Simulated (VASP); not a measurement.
# TiOs (Pm-3m) in VASP: a series of runs, part 3 of 3

VASP 6.6.1. The steps go on from the part before.

### Step 5. Single point, r2SCAN

This run uses another cell than the first one, of 14.61 Å³/atom.

Input file POSCAR:

```
TiOs
1.0
    3.0800000000      0.0000000000      0.0000000000
    0.0000000000      3.0800000000      0.0000000000
    0.0000000000      0.0000000000      3.0800000000
Ti Os
1 1
Direct
    0.5000000000      0.5000000000      0.5000000000
    0.0000000000      0.0000000000      0.0000000000
```

Input file INCAR.step1:

```
PREC = Accurate
ENCUT = 520
ISMEAR = -1
SIGMA = 0.05
LREAL = F
LASPH = T
NELM = 100
NBANDS = 17
GGA = PE
ALGO = Normal
EDIFF = 1E-4
LWAVE = T
LCHARG = F
```

Input file INCAR.step2:

```
PREC = Accurate
ENCUT = 520
EDIFF = 1E-6
ISMEAR = -1
SIGMA = 0.05
LREAL = F
LASPH = T
NELM = 100
ALGO = Normal
ISIF = 2
LWAVE = F
LCHARG = F
METAGGA = R2SCAN
LMIXTAU = T
NBANDS = 17
ISTART = 1
```

Input file KPOINTS:

```
Automatic mesh
0
Gamma
  9 9 9
```

Potentials or basis: VASP PAW PBE potentials, release 64 (Ti_sv, Os).

Launch:

```bash
cat potpaw_PBE.64/Ti_sv/POTCAR potpaw_PBE.64/Os/POTCAR > POTCAR
cp INCAR.step1 INCAR
mpirun -np 1 vasp_std > vasp.out
cp INCAR.step2 INCAR
mpirun -np 1 vasp_std > vasp.out
```

OUTCAR:

```text
PREC = Accurate
   ENCUT = 520
   EDIFF = 1E-6
   ISMEAR = -1
   LREAL = F
   LASPH = T
   NELM = 100
   ISIF = 2
   METAGGA = R2SCAN
   ISTART = 1

 ion  position               nearest neighbor table
   1  0.500  0.500  0.500-   2 2.67   2 2.67   2 2.67   2 2.67   2 2.67   2 2.67   2 2.67   2 2.67

   2  0.000  0.000  0.000-   1 2.67   1 2.67   1 2.67   1 2.67   1 2.67   1 2.67   1 2.67   1 2.67

  LATTYP: Found a simple cubic cell.
 ALAT       =     3.0800000000

  Lattice vectors:

 A1 = (   3.0800000000,   0.0000000000,   0.0000000000)
 A2 = (   0.0000000000,   3.0800000000,   0.0000000000)
 A3 = (   0.0000000000,   0.0000000000,   3.0800000000)

Analysis of symmetry for initial positions (statically):
=====================================================================
 Subroutine PRICEL returns:
 Original cell was already a primitive cell.

 Routine SETGRP: Setting up the symmetry group for a
 simple cubic supercell.

 Subroutine GETGRP returns: Found 48 space group operations
 (whereof 48 operations were pure point group operations)
 out of a pool of 48 trial point group operations.

The static configuration has the point symmetry O_h .

Analysis of symmetry for dynamics (positions and initial velocities):
=====================================================================
 Subroutine PRICEL returns:
 Original cell was already a primitive cell.

 Routine SETGRP: Setting up the symmetry group for a
 simple cubic supercell.

 Subroutine GETGRP returns: Found 48 space group operations
 (whereof 48 operations were pure point group operations)
 out of a pool of 48 trial point group operations.

The dynamic configuration has the point symmetry O_h .

 Subroutine INISYM returns: Found 48 space group operations
 (whereof 48 operations are pure point group operations),
 and found     1 'primitive' translations

[... 111 lines left out ...]
   IALGO  =     38    algorithm
   IMIX   =      4    mixing-type and parameters
     AMIX     =   0.40;   BMIX     =  1.00
     AMIX_MAG =   1.60;   BMIX_MAG =  1.00
  volume/ion in A,a.u.               =      14.61        98.59
  Fermi-wavevector in a.u.,A,eV,Ry     =   1.442782  2.726463 28.322167  2.081621
  Thomas-Fermi vector in A             =   2.561264
   LORBIT       =      0    0 simple, 1 ext, 2 COOP (PROOUT), +10 PAW based schemes
   METAGGA = R2SCAN    functional components
   LHFCALC =     F    Hartree Fock is set to
   AEXX    =    0.0000 exact exchange contribution
   IVDW    =     0    specifies the selected vdW correction
   LEPSILON=     F    determine dielectric tensor
   LRPA    =     F    only Hartree local field effects (RPA)
 non-spin polarized calculation
  energy-cutoff  :      520.00
  volume of cell :       29.22
 maximum number of plane-waves:       808
 NGX is ok and might be reduce to    24
   NGX = 11   NGY = 11   NGZ = 11

 number of electron      20.0000006 magnetization

 Free energy of the ion-electron system (eV)
  ---------------------------------------------------
  ext. energy  EPLUGINS =         0.00000000
  ---------------------------------------------------
  free energy    TOTEN  =       -67.61282412 eV

  energy without entropy =      -67.60819089  energy(sigma->0) =      -67.61050751

 E-fermi :   9.3123     XC(G=0): -14.2433

 val. band max:        9.2819570572   @ k =   0.4444   0.4444   0.0000
 cond. band min:       9.3135537251   @ k =   0.4444   0.1111   0.0000
 fundamental gap:      0.0315966680
 Fermi energy:         9.3122587390

 k-point     1 :       0.0000    0.0000    0.0000
  band No.  band energies     occupation
      1     -50.0734      2.00000
      2     -25.1654      2.00000
      3     -25.1654      2.00000
      4     -25.1654      2.00000
      5       0.3541      2.00000
      6       3.8955      2.00000
[... 457 lines left out ...]
      4     -25.1661      2.00000
      5       3.9591      2.00000
      6       4.3593      2.00000
[... 9 lines left out ...]
     16      14.5761      0.00000
     17      19.1886      0.00000

 [... further k-points ...]

------------------------ aborting loop because EDIFF is reached ----------------------------------------

  FORCE on cell =-STRESS in cart. coord.  units (eV):
  Direction    XX          YY          ZZ          XY          YZ          ZX
  --------------------------------------------------------------------------------------
  -------------------------------------------------------------------------------------
  Total        0.2365185      0.2365185      0.2365185      0.0000000     -0.0000000      0.0000000
  in kB       12.9695080     12.9695080     12.9695080      0.0000000     -0.0000000      0.0000000
  external PRESSURE =      12.9695080 kB  Pullay stress =       0.0000000 kB

 VOLUME and BASIS-vectors are now :
 -----------------------------------------------------------------------------
  energy-cutoff  :      520.00
  volume of cell :       29.22
      direct lattice vectors                 reciprocal lattice vectors
     3.080000000  0.000000000  0.000000000     0.324675325  0.000000000  0.000000000
     0.000000000  3.080000000  0.000000000     0.000000000  0.324675325  0.000000000
     0.000000000  0.000000000  3.080000000     0.000000000  0.000000000  0.324675325

 POSITION                                       TOTAL-FORCE (eV/Angst)
 -----------------------------------------------------------------------------------
      1.54000      1.54000      1.54000         0.000000      0.000000      0.000000
      0.00000      0.00000      0.00000         0.000000      0.000000      0.000000
 -----------------------------------------------------------------------------------
    total drift:                                0.000000      0.000000     -0.000000

  FREE ENERGIE OF THE ION-ELECTRON SYSTEM (eV)
  ---------------------------------------------------
  free  energy   TOTEN  =       -67.6128241219 eV

  energy  without entropy=      -67.6081908935  energy(sigma->0) =      -67.61050751
```

Wall time 98 s (1 thread of Intel Xeon 8259CL, shared host); peak memory 0.16 GiB.

Results:

- Free energy: -67.6128 eV
- Pressure: 1.3 GPa
- Band gap on the k mesh: zero (bands 10 and 11 overlap by 0.48 eV)

Caveat: the PAW data sets were made with another functional, which shifts forces and pressure a little; spin-orbit coupling is left out, which moves the levels of the heavy elements.

### Step 6. Single point, r2SCAN

This run uses another cell than the first one, of 15.19 Å³/atom.

Input file POSCAR:

```
TiOs
1.0
    3.1205309638      0.0000000000      0.0000000000
    0.0000000000      3.1205309638      0.0000000000
    0.0000000000      0.0000000000      3.1205309638
Ti Os
1 1
Direct
    0.5000000000      0.5000000000      0.5000000000
    0.0000000000      0.0000000000      0.0000000000
```

Input file INCAR.step1:

```
PREC = Accurate
ENCUT = 520
ISMEAR = -1
SIGMA = 0.05
LREAL = False
LASPH = True
NELM = 60
NBANDS = 17
GGA = PE
ALGO = Normal
EDIFF = 1E-4
LWAVE = True
LCHARG = False
```

Input file INCAR.step2:

```
PREC = Accurate
ENCUT = 520
EDIFF = 1E-7
ISMEAR = -1
SIGMA = 0.05
LREAL = False
LASPH = True
NELM = 60
ALGO = Normal
ISIF = 2
LWAVE = False
LCHARG = True
METAGGA = R2SCAN
LMIXTAU = True
LELF = True
LVHAR = True
NBANDS = 17
ISTART = 1
```

Input file KPOINTS:

```
regular mesh
0
Gamma
  9 9 9
```

Potentials or basis: VASP PAW PBE potentials, release 64 (Ti_sv, Os).

Launch:

```bash
cat potpaw_PBE.64/Ti_sv/POTCAR potpaw_PBE.64/Os/POTCAR > POTCAR
cp INCAR.step1 INCAR
mpirun -np 1 vasp_std > vasp.out
cp INCAR.step2 INCAR
mpirun -np 1 vasp_std > vasp.out
```

Wall time 98 s (1 thread of Intel Xeon 8259CL, shared host); peak memory 0.16 GiB.

The run converged. Its results:

| Quantity | Value |
| --- | --- |
| Free energy | -67.5862 eV |
| Pressure | -8.5 GPa |
| Band gap on the k mesh | zero (bands 10 and 11 overlap by 0.42 eV) |

Levels at points of the mesh, in eV from the Fermi level:
```csv
k point,band 8,band 9,band 10,band 11,band 12,band 13
"(0.00, 0.00, 0.00)",-1.36,-1.36,-1.36,2.03,2.03,3.60
```

Caveat: the cell stands under tension; the PAW data sets were made with another functional, which shifts forces and pressure a little; spin-orbit coupling is left out, which moves the levels of the heavy elements.

### Step 7. Overview

```tsv
cell	gap on the mesh (eV)	pressure (GPa)
a = 2.952 Å, 2 atoms	none	46.3
a = 2.996 Å, 2 atoms	none	28.0
a = 3.038 Å, 2 atoms	none	13.3
a = 3.080 Å, 2 atoms	none	1.3
a = 3.121 Å, 2 atoms	none	-8.5
```

Alike in all rows: task single point; level r2SCAN; potentials or basis VASP PAW PBE potentials, release 64 (Ti_sv, Os); no spin polarisation; k mesh 9 × 9 × 9; cutoff (eV) 520; smearing fermi-dirac 0.05 eV.

Caveats: the PAW data sets were made with another functional, which shifts forces and pressure a little; spin-orbit coupling is left out, which moves the levels of the heavy elements; the cell stands under pressure (at least some runs); the cell stands under tension (at least some runs).

Absolute energies hang on the potentials; compare differences alone.

The gap in the log of VASP goes by the Fermi energy; the results here count the filled bands.